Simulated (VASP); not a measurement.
# NbRh (P4/mmm) in VASP: notebook, part 2 of 2

VASP 6.6.1. The steps go on from the part before.

### 3 Single point, PBEsol (volume scaled by 0.94)

INCAR

```
  ALGO = Normal
  EDIFF = 1E-6
  ENCUT = 520
  GGA = PS
  ISIF = 2
  ISMEAR = -1
  LASPH = True
  LCHARG = False
  LREAL = False
  LWAVE = False
  NBANDS = 21
  NELM = 60
  PREC = Accurate
  SIGMA = 0.05
```

KPOINTS

```
k-points
0
Gamma
  14 14 11
```

POSCAR

```
NbRh
1.0
    2.7839837210      0.0000000000      0.0000000000
    0.0000000000      2.7839837210      0.0000000000
    0.0000000000      0.0000000000      3.7312434881
Nb Rh
1 1
Direct
    0.0000000000      0.0000000000      0.0000000000
    0.5000000000      0.5000000000      0.5000000000
```

Potentials or basis: VASP PAW PBE potentials, release 64 (Nb_sv, Rh_pv).

Run with:

```
$ cat potpaw_PBE.64/Nb_sv/POTCAR potpaw_PBE.64/Rh_pv/POTCAR > POTCAR
$ mpirun -np 1 vasp_std > vasp.out
```

OUTCAR:

```text
EDIFF = 1E-6
   ENCUT = 520
   GGA = PS
   ISIF = 2
   ISMEAR = -1
   LASPH = True
   LREAL = False
   NELM = 60
   PREC = Accurate

 ion  position               nearest neighbor table
   1  0.000  0.000  0.000-   2 2.71   2 2.71   2 2.71   2 2.71   2 2.71   2 2.71   2 2.71   2 2.71

   2  0.500  0.500  0.500-   1 2.71   1 2.71   1 2.71   1 2.71   1 2.71   1 2.71   1 2.71   1 2.71

  LATTYP: Found a simple tetragonal cell.
 ALAT       =     2.7839837210
 C/A-ratio  =     1.3402533427

  Lattice vectors:

 A1 = (   2.7839837210,   0.0000000000,   0.0000000000)
 A2 = (   0.0000000000,   2.7839837210,   0.0000000000)
 A3 = (   0.0000000000,   0.0000000000,   3.7312434881)

Analysis of symmetry for initial positions (statically):
=====================================================================
 Subroutine PRICEL returns:
 Original cell was already a primitive cell.

 Routine SETGRP: Setting up the symmetry group for a
 simple tetragonal supercell.

 Subroutine GETGRP returns: Found 16 space group operations
 (whereof 16 operations were pure point group operations)
 out of a pool of 16 trial point group operations.

The static configuration has the point symmetry D_4h.

Analysis of symmetry for dynamics (positions and initial velocities):
=====================================================================
 Subroutine PRICEL returns:
 Original cell was already a primitive cell.

 Routine SETGRP: Setting up the symmetry group for a
 simple tetragonal supercell.

 Subroutine GETGRP returns: Found 16 space group operations
 (whereof 16 operations were pure point group operations)
 out of a pool of 16 trial point group operations.

The dynamic configuration has the point symmetry D_4h.

 Subroutine INISYM returns: Found 16 space group operations
 (whereof 16 operations are pure point group operations),
 and found     1 'primitive' translations

[... 101 lines left out ...]
   ISYM   =      2    0-nonsym 1-usesym 2-fastsym
   POTIM  = 0.5000    time-step for ionic-motion
   TEBEG  =    0.0;   TEEND  =   0.0 temperature during run
   PSTRESS=    0.0 pullay stress
   NELECT =      28.0000    total number of electrons
   NUPDOWN=      -1.0000    fix difference up-down
   EMIN   =  10.00;   EMAX   =-10.00  energy-range for DOS
   EFERMI =   0.00;   METHOD = LEGACY
   ISMEAR =    -1;   SIGMA  =   0.05  broadening in eV -4-tet -1-fermi 0-gaus
   EFERMI_NEDOS =   21; number of points for ismear=-14 and -15
   IALGO  =     38    algorithm
   IMIX   =      4    mixing-type and parameters
     AMIX     =   0.40;   BMIX     =  1.00
     AMIX_MAG =   1.60;   BMIX_MAG =  1.00
  volume/ion in A,a.u.               =      14.46        97.58
  Fermi-wavevector in a.u.,A,eV,Ry     =   1.619566  3.060535 35.687978  2.622992
  Thomas-Fermi vector in A             =   2.713646
   LORBIT       =      0    0 simple, 1 ext, 2 COOP (PROOUT), +10 PAW based schemes
   GGA     = PS    functional components
   LHFCALC =     F    Hartree Fock is set to
   AEXX    =    0.0000 exact exchange contribution
   IVDW    =     0    specifies the selected vdW correction
   LEPSILON=     F    determine dielectric tensor
   LRPA    =     F    only Hartree local field effects (RPA)
 non-spin polarized calculation
  energy-cutoff  :      520.00
  volume of cell :       28.92
 maximum number of plane-waves:       800
 NGX is ok and might be reduce to    24
   NGX = 11   NGY = 11   NGZ = 13

 number of electron      28.0000002 magnetization

 Free energy of the ion-electron system (eV)
  ---------------------------------------------------
  ext. energy  EPLUGINS =         0.00000000
  ---------------------------------------------------
  free energy    TOTEN  =       -19.86643487 eV

  energy without entropy =      -19.85280522  energy(sigma->0) =      -19.85962005

 E-fermi :  12.9959     XC(G=0): -13.8697

 val. band max:       12.9932857141   @ k =   0.4286   0.1429   0.2727
 cond. band min:      13.0080542429   @ k =   0.3571   0.3571   0.0000
 fundamental gap:      0.0147685288
 Fermi energy:        12.9958967503

 k-point     1 :       0.0000    0.0000    0.0000
  band No.  band energies     occupation
      1     -41.6834      2.00000
      2     -33.5770      2.00000
      3     -33.3184      2.00000
      4     -33.3184      2.00000
      5     -17.7917      2.00000
      6     -17.1611      2.00000
[... 565 lines left out ...]
     20      26.0610      0.00000
     21      26.1085      0.00000

 [... further k-points ...]
[... 5 lines left out ...]
  --------------------------------------------------------------------------------------
  -------------------------------------------------------------------------------------
  Total        2.6980872      2.6980872      3.3321640      0.0000000     -0.0000000     -0.0000000
  in kB      149.4787950    149.4787950    184.6077679      0.0000000     -0.0000000     -0.0000000
  external PRESSURE =     161.1884527 kB  Pullay stress =       0.0000000 kB

 VOLUME and BASIS-vectors are now :
 -----------------------------------------------------------------------------
  energy-cutoff  :      520.00
  volume of cell :       28.92
      direct lattice vectors                 reciprocal lattice vectors
     2.783983721  0.000000000  0.000000000     0.359197503  0.000000000  0.000000000
     0.000000000  2.783983721  0.000000000     0.000000000  0.359197503  0.000000000
     0.000000000  0.000000000  3.731243488     0.000000000  0.000000000  0.268007168

 POSITION                                       TOTAL-FORCE (eV/Angst)
 -----------------------------------------------------------------------------------
      0.00000      0.00000      0.00000         0.000000      0.000000      0.000000
      1.39199      1.39199      1.86562         0.000000      0.000000      0.000000
 -----------------------------------------------------------------------------------
    total drift:                                0.000000      0.000000     -0.000000

  FREE ENERGIE OF THE ION-ELECTRON SYSTEM (eV)
  ---------------------------------------------------
  free  energy   TOTEN  =       -19.8664348726 eV

  energy  without entropy=      -19.8528052208  energy(sigma->0) =      -19.85962005
```

It took 97 s on 1 thread of AMD EPYC 9R14 (Zen 4), shared host; peak memory 0.21 GiB.

What came out:

* Free energy: -19.8664 eV
* Pressure: 16.1 GPa
* Band gap on the k mesh: zero (band 14 reaches 16.62 eV, above the bottom of band 15 at 11.51 eV)

Caveat: the PAW data sets were made with another functional, which shifts forces and pressure a little.

### 4 Single point, PBEsol (volume scaled by 0.96)

INCAR

```
PREC = Accurate
ENCUT = 520
EDIFF = 1E-7
ISMEAR = -1
SIGMA = 0.05
LREAL = False
LASPH = True
NELM = 100
ALGO = Normal
ISIF = 2
LWAVE = False
LCHARG = False
GGA = PS
NBANDS = 21
```

KPOINTS

```
regular mesh
0
Gamma
  14 14 11
```

POSCAR

```
NbRh
1.0
    2.8035898861      0.0000000000      0.0000000000
    0.0000000000      2.8035898861      0.0000000000
    0.0000000000      0.0000000000      3.7575207164
Nb Rh
1 1
Direct
    0.0000000000      0.0000000000      0.0000000000
    0.5000000000      0.5000000000      0.5000000000
```

Run with:

```
$ cat potpaw_PBE.64/Nb_sv/POTCAR potpaw_PBE.64/Rh_pv/POTCAR > POTCAR
$ mpirun -np 1 vasp_std > vasp.out
```

Wall time 94 s (1 thread of AMD EPYC 9R14 (Zen 4), shared host); peak memory 0.22 GiB.

The run converged. Its results:

- Free energy: -19.9165 eV
- Pressure: 9.8 GPa
- Band gap on the k mesh: zero (band 14 reaches 16.17 eV, above the bottom of band 15 at 11.21 eV)

Stress tensor (GPa, compression positive):
```
 8.85  0.00  0.00
 0.00  8.85  0.00
 0.00  0.00 11.71
```

Levels at points of the mesh, in eV from the Fermi level:
```tsv
k point	band 11	band 12	band 13	band 14	band 15	band 16	band 17	band 18
(0.00, 0.00, 0.00)	-2.40	-2.40	-0.99	-0.71	1.27	4.42	4.42	4.66
(0.50, 0.00, 0.00)	-3.07	-1.91	-1.71	-1.59	-1.38	1.26	2.77	2.94
(0.50, 0.50, 0.00)	-5.21	0.61	1.49	3.53	3.53	3.94	3.94	4.09
```

Caveat: the PAW data sets were made with another functional, which shifts forces and pressure a little.

### 5 Single point, PBEsol (equal xx and yy strain of -2 %)

INCAR

```
SYSTEM = NbRh
PREC = Accurate
ENCUT = 520
EDIFF = 1E-7
ISMEAR = -1
SIGMA = 0.05
LREAL = .False.
LASPH = .True.
NELM = 80
ALGO = Normal
ISIF = 2
LWAVE = .False.
LCHARG = .False.
GGA = PS
NBANDS = 21
```

KPOINTS

```
Automatic mesh
0
Gamma
  14 14 11
  0 0 0
```

POSCAR

```
NbRh
1.0
    2.7851600000      0.0000000000      0.0000000000
    0.0000000000      2.7851600000      0.0000000000
    0.0000000000      0.0000000000      3.8090000000
Nb Rh
1 1
Direct
    0.0000000000      0.0000000000      0.0000000000
    0.5000000000      0.5000000000      0.5000000000
```

Run with:

```
$ cat potpaw_PBE.64/Nb_sv/POTCAR potpaw_PBE.64/Rh_pv/POTCAR > POTCAR
$ mpirun -np 1 vasp_std > vasp.out
```

Wall time 86 s (1 thread of AMD EPYC 9R14 (Zen 4), shared host); peak memory 0.22 GiB.

The run converged. Its results:

* Free energy: -19.9198 eV
* Pressure: 9.4 GPa
* Band gap on the k mesh: zero (band 14 reaches 16.29 eV, above the bottom of band 15 at 11.18 eV)

Stress tensor (GPa, compression positive):
```
9.65 0.00 0.00
0.00 9.65 0.00
0.00 0.00 8.76
```

Levels at points of the mesh, in eV from the Fermi level:
| k point | band 12 | band 13 | band 14 | band 15 | band 16 | band 17 |
| --- | --- | --- | --- | --- | --- | --- |
| (0.00, 0.00, 0.00) | -2.31 | -1.12 | -0.57 | 1.17 | 4.42 | 4.45 |
| (0.50, 0.00, 0.00) | -1.84 | -1.81 | -1.56 | -1.30 | 1.34 | 2.93 |
| (0.50, 0.50, 0.00) | 0.73 | 1.52 | 3.68 | 3.68 | 3.87 | 3.87 |

Caveat: the cell differs from its parent crystal (equal xx and yy strain of -2 %); the PAW data sets were made with another functional, which shifts forces and pressure a little.

### 6 Single point, PBEsol (volume scaled by 0.98)

INCAR

```
SYSTEM = NbRh
ALGO = Normal
EDIFF = 1E-6
ENCUT = 520
GGA = PS
ISIF = 2
ISMEAR = -1
LASPH = .True.
LCHARG = .False.
LREAL = .False.
LWAVE = .False.
NBANDS = 21
NELM = 80
PREC = Accurate
SIGMA = 0.05
```

KPOINTS

```
k-points
0
Gamma
  14 14 11
  0 0 0
```

POSCAR

```
NbRh
1.0
    2.8229255998      0.0000000000      0.0000000000
    0.0000000000      2.8229255998      0.0000000000
    0.0000000000      0.0000000000      3.7834354713
Nb Rh
1 1
Direct
    0.0000000000      0.0000000000      0.0000000000
    0.5000000000      0.5000000000      0.5000000000
```

Potentials or basis: VASP PAW PBE potentials, release 64 (Nb_sv, Rh_pv).

Run with:

```
$ cat potpaw_PBE.64/Nb_sv/POTCAR potpaw_PBE.64/Rh_pv/POTCAR > POTCAR
$ mpirun -np 1 vasp_std > vasp.out
```

Run time: 70 s. Hardware: 1 thread of AMD EPYC 9R14 (Zen 4), shared host; peak memory 0.22 GiB.

The run converged. Its results:

- Free energy: -19.9436 eV
- Pressure: 4.2 GPa
- Band gap on the k mesh: zero (band 14 reaches 15.74 eV, above the bottom of band 15 at 10.92 eV)

Stress tensor (GPa, compression positive):
```
3.39 0.00 0.00
0.00 3.39 0.00
0.00 0.00 5.70
```

Levels at points of the mesh, in eV from the Fermi level:
```
           k point  band 12  band 13  band 14  band 15  band 16  band 17
(0.00, 0.00, 0.00)    -2.33    -0.96    -0.70     1.24     4.30     4.30
(0.50, 0.00, 0.00)    -1.86    -1.66    -1.53    -1.34     1.25     2.67
(0.50, 0.50, 0.00)     0.58     1.44     3.44     3.44     3.83     3.83
```

Caveat: the PAW data sets were made with another functional, which shifts forces and pressure a little.

### 7 Summary

| cell | gap on the mesh (eV) | pressure (GPa) |
| --- | --- | --- |
| a = 2.842, b = 2.842, c = 3.809 Å, 2 atoms | none | -0.9 |
| a = 2.784, b = 2.784, c = 3.731 Å, 2 atoms | none | 16.1 |
| a = 2.804, b = 2.804, c = 3.758 Å, 2 atoms | none | 9.8 |
| a = 2.785, b = 2.785, c = 3.809 Å, 2 atoms | none | 9.4 |
| a = 2.823, b = 2.823, c = 3.783 Å, 2 atoms | none | 4.2 |

Alike in all rows: task single point; level PBEsol; potentials or basis VASP PAW PBE potentials, release 64 (Nb_sv, Rh_pv); no spin polarisation; k mesh 14 × 14 × 11; cutoff (eV) 520; smearing fermi-dirac 0.05 eV.

Caveats: the PAW data sets were made with another functional, which shifts forces and pressure a little.

Absolute energies hang on the potentials; compare differences alone.
